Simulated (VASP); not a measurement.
# Si16O31 (a cell with a defect) in VASP: further runs

The runs below take Si16O31 (a cell with a defect) through single point, with LDA.

All numbers are computed with VASP 6.6.1; they aren't measurements. Logs are shortened: lines on timing, memory, paths and dates and some standing lists are left out, and cuts for length are marked.

## (1) The cell of the first run

The cell holds a defect, 47 atoms: a = 8.616 Å, b = 8.616 Å, c = 6.945 Å, α = 88.91°, β = 88.91°, γ = 90.05°.

## (2) Single point, LDA, collinear spin

INCAR reads:

```
SYSTEM = Si16O31
ALGO = Normal
EDIFF = 1E-6
ENCUT = 520
GGA = CA
GGA_COMPAT = .FALSE.
ISIF = 2
ISMEAR = 0
ISPIN = 2
LASPH = .TRUE.
LCHARG = .TRUE.
LELF = .TRUE.
LORBIT = 11
LREAL = Auto
LVHAR = .TRUE.
LWAVE = .FALSE.
MAGMOM = 0 0 0 0 0 0 0 0 0 0.06 0 0 0 0 0 0 0 0 0 0 0 0 0 0 0 0 0 0 0 0 0 0 0 0 0 0 0 0 0 0 0 0 0 0 0 0.07 0
NBANDS = 158
NELECT = 251.0
NELM = 200
PREC = Accurate
SIGMA = 0.02
```

KPOINTS reads:

```
k-points
0
G
  1 1 2
  0 0 0
```

POSCAR reads:

```
Si16O31
1.0
    0.1638120000      6.0954500000      6.0878850000
    0.1638120000     -6.0954500000      6.0878850000
    6.9450000000      0.0000000000      0.0000000000
Si O
16 31
Direct
    0.1728752025      0.8943166055      0.6398296869
    0.3561211339      0.0773397478      0.1000919951
    0.3278803491      0.6064947254      0.8486869907
    0.1445379611      0.4309849011      0.4004098559
    0.3626354687      0.1815462956      0.5113215978
    0.5707563354      0.3807847992      0.7355254347
    0.1353845202      0.3214756209      0.9853104142
    0.9295048392      0.1137924636      0.7611558506
    0.6846177151      0.4208816496      0.1294905598
    0.8520915820      0.5657890120      0.6221516406
    0.8248828878      0.1169276096      0.3427352252
    0.6486419681      0.9163770820      0.9083962706
    0.8482408866      0.6395084714      0.0674902523
    0.0657759344      0.8852932793      0.2255151116
    0.6382803403      0.8275228081      0.4924594463
    0.4319307236      0.6187313700      0.2623039512
    0.7620080182      0.2693930349      0.2392769087
    0.5056258854      0.0006009898      0.0090329681
    0.0141499407      0.7374048275      0.1119693751
    0.4914795557      0.7682845496      0.3746314647
    0.5825951700      0.3341870951      0.9592424858
    0.4030657287      0.1736682273      0.2856876972
    0.9180284975      0.1584566858      0.5356214268
    0.0942883056      0.3376091432      0.2118064817
    0.3104811124      0.0127432915      0.5853320322
    0.2359393641      0.9405569067      0.1541610933
    0.1923924544      0.4861497651      0.9050902292
    0.2636922072      0.5684728222      0.3443041587
    0.2731841307      0.1971951553      0.9528432294
    0.0535892226      0.9752082991      0.7885462376
    0.2251892264      0.3059858862      0.5438308340
    0.4513452917      0.5246383217      0.7056386137
    0.2488933980      0.7473425691      0.7388080049
    0.0045002594      0.5068298659      0.5135408192
    0.5116615871      0.2291503697      0.6278226223
    0.9840321373      0.2650601172      0.8745413534
    0.0789728959      0.8464304257      0.4537399325
    0.4135114515      0.6648433466      0.0373829437
    0.5848258538      0.8399594370      0.7149661731
    0.8910674482      0.6069040148     -0.1628038447
    0.7304938727      0.4243973580      0.6268692524
    0.6884200757      0.9946335628      0.4037973531
    0.7659029247      0.0548458247      0.8440883378
    0.7824563352      0.7078195159      0.4917177728
    0.5502183388      0.4765822660      0.2883046421
    0.7234969525      0.7899199402      0.0506900147
    0.9457313131      0.0292673933      0.2002333350
```

Potentials or basis: VASP PAW LDA potentials, release 64 (Si, O).

Started as:

```bash
$ cat potpaw_LDA.64/Si/POTCAR potpaw_LDA.64/O/POTCAR > POTCAR
$ mpirun -np 1 vasp_std > vasp.out
```

OUTCAR:

```text
SYSTEM = Si16O31
   EDIFF = 1E-6
   ENCUT = 520
   GGA = CA
   ISIF = 2
   ISMEAR = 0
   ISPIN = 2
   LASPH = .TRUE.
   LORBIT = 11
   LREAL = Auto
   NELECT = 251.0
   NELM = 200
   PREC = Accurate

 ion  position               nearest neighbor table
   1  0.173  0.894  0.640-  33 1.58  37 1.60  25 1.60  30 1.61   8 2.95  14 3.04   5 3.07
   2  0.356  0.077  0.100-  18 1.58  26 1.60  22 1.60  29 1.62   7 2.95   5 3.01  14 3.10
   3  0.328  0.606  0.849-  33 1.58  27 1.60  38 1.60  32 1.61   6 2.96  16 3.03   7 3.09
   4  0.145  0.431  0.400-  34 1.58  28 1.60  24 1.62  31 1.62   5 2.96   7 3.05  16 3.08
   5  0.363  0.182  0.511-  35 1.59  25 1.59  22 1.60  31 1.61   4 2.96   6 2.96   2 3.01   1 3.07
[... 47 lines left out ...]
  46  0.723  0.790  0.051-  12 1.60  13 1.69
  47  0.946  0.029  0.200-  11 1.62  14 1.62

  LATTYP: Found a base centered monoclinic cell.
 ALAT       =    12.1801770339
 B/A-ratio  =     1.0008803621
 C/A-ratio  =     0.5701887568
 COS(beta)  =    -0.0268981312

  Lattice vectors:

 A1 = (  -0.1638120000,  -6.0954500000,  -6.0878850000)
 A2 = (  -0.1638120000,   6.0954500000,  -6.0878850000)
 A3 = (   6.9450000000,   0.0000000000,   0.0000000000)

Analysis of symmetry for initial positions (statically):
=====================================================================
 Subroutine PRICEL returns:
 Original cell was already a primitive cell.

 Routine SETGRP: Setting up the symmetry group for a
 base centered monoclinic supercell.

 Subroutine GETGRP returns: Found  1 space group operations
 (whereof  1 operations were pure point group operations)
 out of a pool of  4 trial point group operations.

The static configuration has the point symmetry C_1 .

Analysis of symmetry for dynamics (positions and initial velocities):
=====================================================================
 Subroutine PRICEL returns:
 Original cell was already a primitive cell.

 Routine SETGRP: Setting up the symmetry group for a
 base centered monoclinic supercell.

 Subroutine GETGRP returns: Found  1 space group operations
 (whereof  1 operations were pure point group operations)
 out of a pool of  4 trial point group operations.

The dynamic configuration has the point symmetry C_1 .

Analysis of structural, dynamic, and magnetic symmetry:
=====================================================================
 Subroutine PRICEL returns:
 Original cell was already a primitive cell.

 Routine SETGRP: Setting up the symmetry group for a
 base centered monoclinic supercell.

 Subroutine GETGRP returns: Found  1 space group operations
 (whereof  1 operations were pure point group operations)
 out of a pool of  4 trial point group operations.

The overall configuration has the point symmetry C_1 .

 Subroutine INISYM returns: Found  1 space group operations
 (whereof  1 operations are pure point group operations),
 and found     1 'primitive' translations

----------------------------------------------------------------------------------------

                                     Primitive cell

  volume of cell :     515.4357

  direct lattice vectors                    reciprocal lattice vectors
     0.163812000  6.095450000  6.087885000     0.000000000  0.082028398  0.082130329
     0.163812000 -6.095450000  6.087885000     0.000000000 -0.082028398  0.082130329
     6.945000000  0.000000000  0.000000000     0.143988481  0.000000000 -0.003874423

  length of vectors
     8.616477752  8.616477752  6.945000000     0.116077772  0.116077772  0.144040598

  position of ions in fractional coordinates (direct lattice)
     0.172875203  0.894316606  0.639829687
     0.356121134  0.077339748  0.100091995
     0.327880349  0.606494725  0.848686991
     0.144537961  0.430984901  0.400409856
     0.362635469  0.181546296  0.511321598
     0.570756335  0.380784799  0.735525435
[... 39 lines left out ...]
     0.723496952  0.789919940  0.050690015
     0.945731313  0.029267393  0.200233335

  ion indices of the primitive-cell ions
[... 80 lines left out ...]
   number of dos      NEDOS =    301   number of ions     NIONS =     47
   total plane-waves  NPLWV = 221184
   dimension x,y,z NGX =    64 NGY =   64 NGZ =   54
   dimension x,y,z NGXF=   128 NGYF=  128 NGZF=  108
   ions per type =              16  31
   NGX,Y,Z   is equivalent  to a cutoff of  12.35, 12.35, 12.93 a.u.
   NGXF,Y,Z  is equivalent  to a cutoff of  24.70, 24.70, 25.85 a.u.
 SYSTEM =  Si16O31
   PREC   = accura    normal or accurate (medium, high low for compatibility)
   ISTART =      0    job   : 0-new  1-cont  2-samecut
   ICHARG =      2    charge: 1-file 2-atom 10-const
   ISPIN  =      2    spin polarized calculation?
   LNONCOLLINEAR =      F non collinear calculations
   LSORBIT =      F    spin-orbit coupling
   LASPH  =      T    aspherical Exc in radial PAW
   ENCUT  =  520.0 eV  38.22 Ry    6.18 a.u.  16.02 16.02 12.91*2*pi/ulx,y,z
   NELM   =    200;   NELMIN=  2; NELMDL= -5     # of ELM steps
   EDIFF  = 0.1E-05   stopping-criterion for ELM
   LREAL  =      T    real-space projection
   EDIFFG = 0.1E-04   stopping-criterion for IOM
   NSW    =      0    number of steps for IOM
   IBRION =     -1    ionic relax: 0-MD 1-quasi-New 2-CG
   NFREE  =      0    steps in history (QN), initial steepest desc. (CG)
   ISIF   =      2    stress and relaxation
   ISYM   =      2    0-nonsym 1-usesym 2-fastsym
   POTIM  = 0.5000    time-step for ionic-motion
   TEBEG  =    0.0;   TEEND  =   0.0 temperature during run
   PSTRESS=    0.0 pullay stress
   NELECT =     251.0000    total number of electrons
   NUPDOWN=      -1.0000    fix difference up-down
   EMIN   =  10.00;   EMAX   =-10.00  energy-range for DOS
   EFERMI =   0.00;   METHOD = LEGACY
   ISMEAR =     0;   SIGMA  =   0.02  broadening in eV -4-tet -1-fermi 0-gaus
   EFERMI_NEDOS =   21; number of points for ismear=-14 and -15
   IALGO  =     38    algorithm
   IMIX   =      4    mixing-type and parameters
     AMIX     =   0.40;   BMIX     =  1.00
     AMIX_MAG =   1.60;   BMIX_MAG =  1.00
  volume/ion in A,a.u.               =      10.97        74.01
  Fermi-wavevector in a.u.,A,eV,Ry     =   1.287976  2.433923 22.570478  1.658883
  Thomas-Fermi vector in A             =   2.419958
   LORBIT       =     11    0 simple, 1 ext, 2 COOP (PROOUT), +10 PAW based schemes
   GGA     = CA    functional components
   LHFCALC =     F    Hartree Fock is set to
   AEXX    =    0.0000 exact exchange contribution
   IVDW    =     0    specifies the selected vdW correction
   LEPSILON=     F    determine dielectric tensor
   LRPA    =     F    only Hartree local field effects (RPA)
 spin polarized calculation
 Gauss-broadening in eV      SIGMA  =   0.02
  energy-cutoff  :      520.00
  volume of cell :      515.44
 maximum number of plane-waves:     13874
   NGX = 33   NGY = 33   NGZ = 25

 number of electron     251.0000005 magnetization       0.9986764

 Free energy of the ion-electron system (eV)
  ---------------------------------------------------
  ext. energy  EPLUGINS =         0.00000000
  ---------------------------------------------------
  free energy    TOTEN  =      -395.60588982 eV

  energy without entropy =     -395.60588982  energy(sigma->0) =     -395.60588982

 E-fermi :   7.9479     XC(G=0): -10.6979

 val. band max:        7.7832220104   @ k =   0.0000   0.0000   0.0000
 cond. band min:       8.4341276179   @ k =  -0.0000  -0.0000   0.5000
 fundamental gap:      0.6509056075
 Fermi energy:         7.9479196261

 spin component 1

 k-point     1 :       0.0000    0.0000    0.0000
  band No.  band energies     occupation
      1     -17.2039      1.00000
      2     -16.5793      1.00000
      3     -16.5248      1.00000
      4     -16.3619      1.00000
      5     -16.3321      1.00000
      6     -16.2161      1.00000
[... 269 lines left out ...]
    136      11.1634      0.00000
    137      11.3140      0.00000
 Fermi energy:         7.9479196261

 spin component 2

 k-point     1 :       0.0000    0.0000    0.0000
  band No.  band energies     occupation
      1     -17.1995      1.00000
      2     -16.5756      1.00000
      3     -16.5194      1.00000
      4     -16.3594      1.00000
      5     -16.3298      1.00000
      6     -16.2123      1.00000
[... 269 lines left out ...]
    136      11.1840      0.00000
    137      11.3356      0.00000
 [bands above 137 left out]

------------------------ aborting loop because EDIFF is reached ----------------------------------------

  FORCE on cell =-STRESS in cart. coord.  units (eV):
  Direction    XX          YY          ZZ          XY          YZ          ZX
  --------------------------------------------------------------------------------------
  -------------------------------------------------------------------------------------
  Total       20.7986656     20.9560420     25.0105523     -4.6807654      3.9289335      3.2853175
  in kB       64.6504565     65.1396443     77.7426618    -14.5496652     12.2126750     10.2120626
  external PRESSURE =      69.1775875 kB  Pullay stress =       0.0000000 kB

 VOLUME and BASIS-vectors are now :
 -----------------------------------------------------------------------------
  energy-cutoff  :      520.00
  volume of cell :      515.44
      direct lattice vectors                 reciprocal lattice vectors
     0.163812000  6.095450000  6.087885000     0.000000000  0.082028398  0.082130329
     0.163812000 -6.095450000  6.087885000     0.000000000 -0.082028398  0.082130329
     6.945000000  0.000000000  0.000000000     0.143988481  0.000000000 -0.003874423

 POSITION                                       TOTAL-FORCE (eV/Angst)
 -----------------------------------------------------------------------------------
      4.61844     -4.39751      6.49694         0.040908      0.025447     -0.038241
      0.76614      1.69930      2.63886        -0.052034      0.116314      0.019961
      6.04719     -1.69828      5.68837        -0.050214     -0.117682      0.021348
      2.87512     -1.74602      3.50372         0.033929     -0.068775     -0.007326
      3.64027      1.10382      3.31292         0.017107      0.067136     -0.030714
      5.26410      1.15796      5.79287        -0.022394      0.057832     -0.083470
[... 39 lines left out ...]
      0.59996     -0.40488      9.21351         0.112205      0.060377     -0.069306
      1.55034      5.58626      5.93568        -0.015911     -0.008042      0.047979
 -----------------------------------------------------------------------------------
    total drift:                                0.010368      0.019161      0.025929

  FREE ENERGIE OF THE ION-ELECTRON SYSTEM (eV)
  ---------------------------------------------------
  free  energy   TOTEN  =      -395.6058898227 eV

  energy  without entropy=     -395.6058898227  energy(sigma->0) =     -395.60588982

 total charge

# of ion       s       p       d       tot
------------------------------------------
    1        0.663   1.062   0.000   1.725
    2        0.660   1.055   0.000   1.715
    3        0.659   1.052   0.000   1.711
    4        0.657   1.044   0.000   1.701
    5        0.668   1.064   0.000   1.732
    6        0.669   1.053   0.000   1.722
[... 39 lines left out ...]
   46        1.540   3.659   0.000   5.198
   47        1.544   3.679   0.000   5.223
--------------------------------------------------
tot         58.495 130.970   0.000 189.465

 magnetization (x)

# of ion       s       p       d       tot
------------------------------------------
    1       -0.000   0.000   0.000  -0.000
    2        0.000   0.000   0.000   0.001
    3       -0.000  -0.000   0.000  -0.000
    4       -0.000  -0.000   0.000  -0.000
    5        0.000   0.000   0.000   0.000
    6       -0.000  -0.001   0.000  -0.001
[... 39 lines left out ...]
   46        0.000   0.008   0.000   0.008
   47        0.000   0.000   0.000   0.000
--------------------------------------------------
tot          0.130   0.285   0.000   0.415
```

It took 9.1 min on 1 thread of Intel Xeon Platinum 8259CL at 2.50GHz (Skylake/Cascade Lake), shared host; peak memory 0.52 GiB.

What came out:

```
Free energy                                           : -395.6059 eV
Largest force                                         : 0.586 eV/Å
Net moment                                            : 1.00 μB per cell
Site moments                                          : Si -0.00, +0.00, +0.10, +0.13, +0.01 (each value once); O +0.00, +0.05, -0.00, +0.06, +0.01 (each value once) μB
Valence electrons inside the program's atomic spheres : Si 1.73, 1.72, 1.71, 1.70, 1.64, 1.68, 1.60, 1.69 (each value once); O 5.23, 5.28, 5.20, 5.24, 5.25, 5.26, 5.22, 5.27 (each value once)
```

Forces in eV/Å, atoms in the order of the input:
```
Si   0.041  0.025 -0.038
Si  -0.052  0.116  0.020
Si  -0.050 -0.118  0.021
Si   0.034 -0.069 -0.007
Si   0.017  0.067 -0.031
Si  -0.022  0.058 -0.083
Si  -0.029 -0.049 -0.052
Si   0.045 -0.062 -0.005
Si  -0.111  0.053  0.023
Si  -0.147  0.065 -0.008
Si  -0.019 -0.078  0.033
Si   0.084  0.004 -0.027
Si  -0.088  0.118 -0.018
Si   0.012  0.007  0.009
Si   0.015 -0.060  0.006
Si   0.033 -0.064  0.058
O   -0.019 -0.061  0.030
O    0.057 -0.026 -0.038
O   -0.025  0.008 -0.002
O    0.009  0.009  0.001
O    0.047  0.053 -0.275
O   -0.023 -0.021  0.012
O    0.015 -0.026  0.005
O   -0.002  0.009 -0.004
O   -0.023 -0.001  0.002
O    0.044  0.015  0.016
O    0.008  0.023  0.002
O    0.008  0.004  0.019
O   -0.036  0.015 -0.055
O    0.044 -0.013  0.035
O    0.024  0.005 -0.014
O   -0.009  0.016  0.001
O    0.031  0.065 -0.048
O   -0.045  0.053  0.005
O   -0.029  0.024 -0.019
O    0.025 -0.079  0.010
O    0.008 -0.051 -0.024
O    0.005 -0.022  0.007
O    0.042 -0.004 -0.028
O   -0.233 -0.211  0.494
O    0.087  0.055 -0.067
O    0.009  0.024  0.025
O    0.038  0.050 -0.038
O    0.076 -0.019  0.014
O    0.007  0.044  0.054
O    0.112  0.060 -0.069
O   -0.016 -0.008  0.048
```

Levels at points of the mesh, in eV from the Fermi level:
Spin up:
| k point | band 122 | band 123 | band 124 | band 125 | band 126 | band 127 | band 128 | band 129 | band 130 | band 131 |
| --- | --- | --- | --- | --- | --- | --- | --- | --- | --- | --- |
| (0.00, 0.00, 0.00) | -5.68 | -5.62 | -5.57 | -4.90 | -0.16 | 0.58 | 1.19 | 2.34 | 2.55 | 2.74 |
| (0.00, 0.00, 0.50) | -5.71 | -5.64 | -5.63 | -4.78 | -0.19 | 1.08 | 1.51 | 1.87 | 2.56 | 2.93 |
Spin down:
```
           k point  band 122  band 123  band 124  band 125  band 126  band 127  band 128  band 129
(0.00, 0.00, 0.00)     -5.65     -5.57     -5.54     -4.65      0.51      0.63      1.44      2.44
(0.00, 0.00, 0.50)     -5.68     -5.60     -5.60     -4.55      0.49      1.31      1.61      1.89
```

Caveat: the k points lie up to 0.73 Å⁻¹ apart; the cell carries a net charge on a neutralising background, which shifts energy and pressure; the cell is charged against a uniform background, so pressure and absolute levels hang on convention.

[end of part 1 of 2]
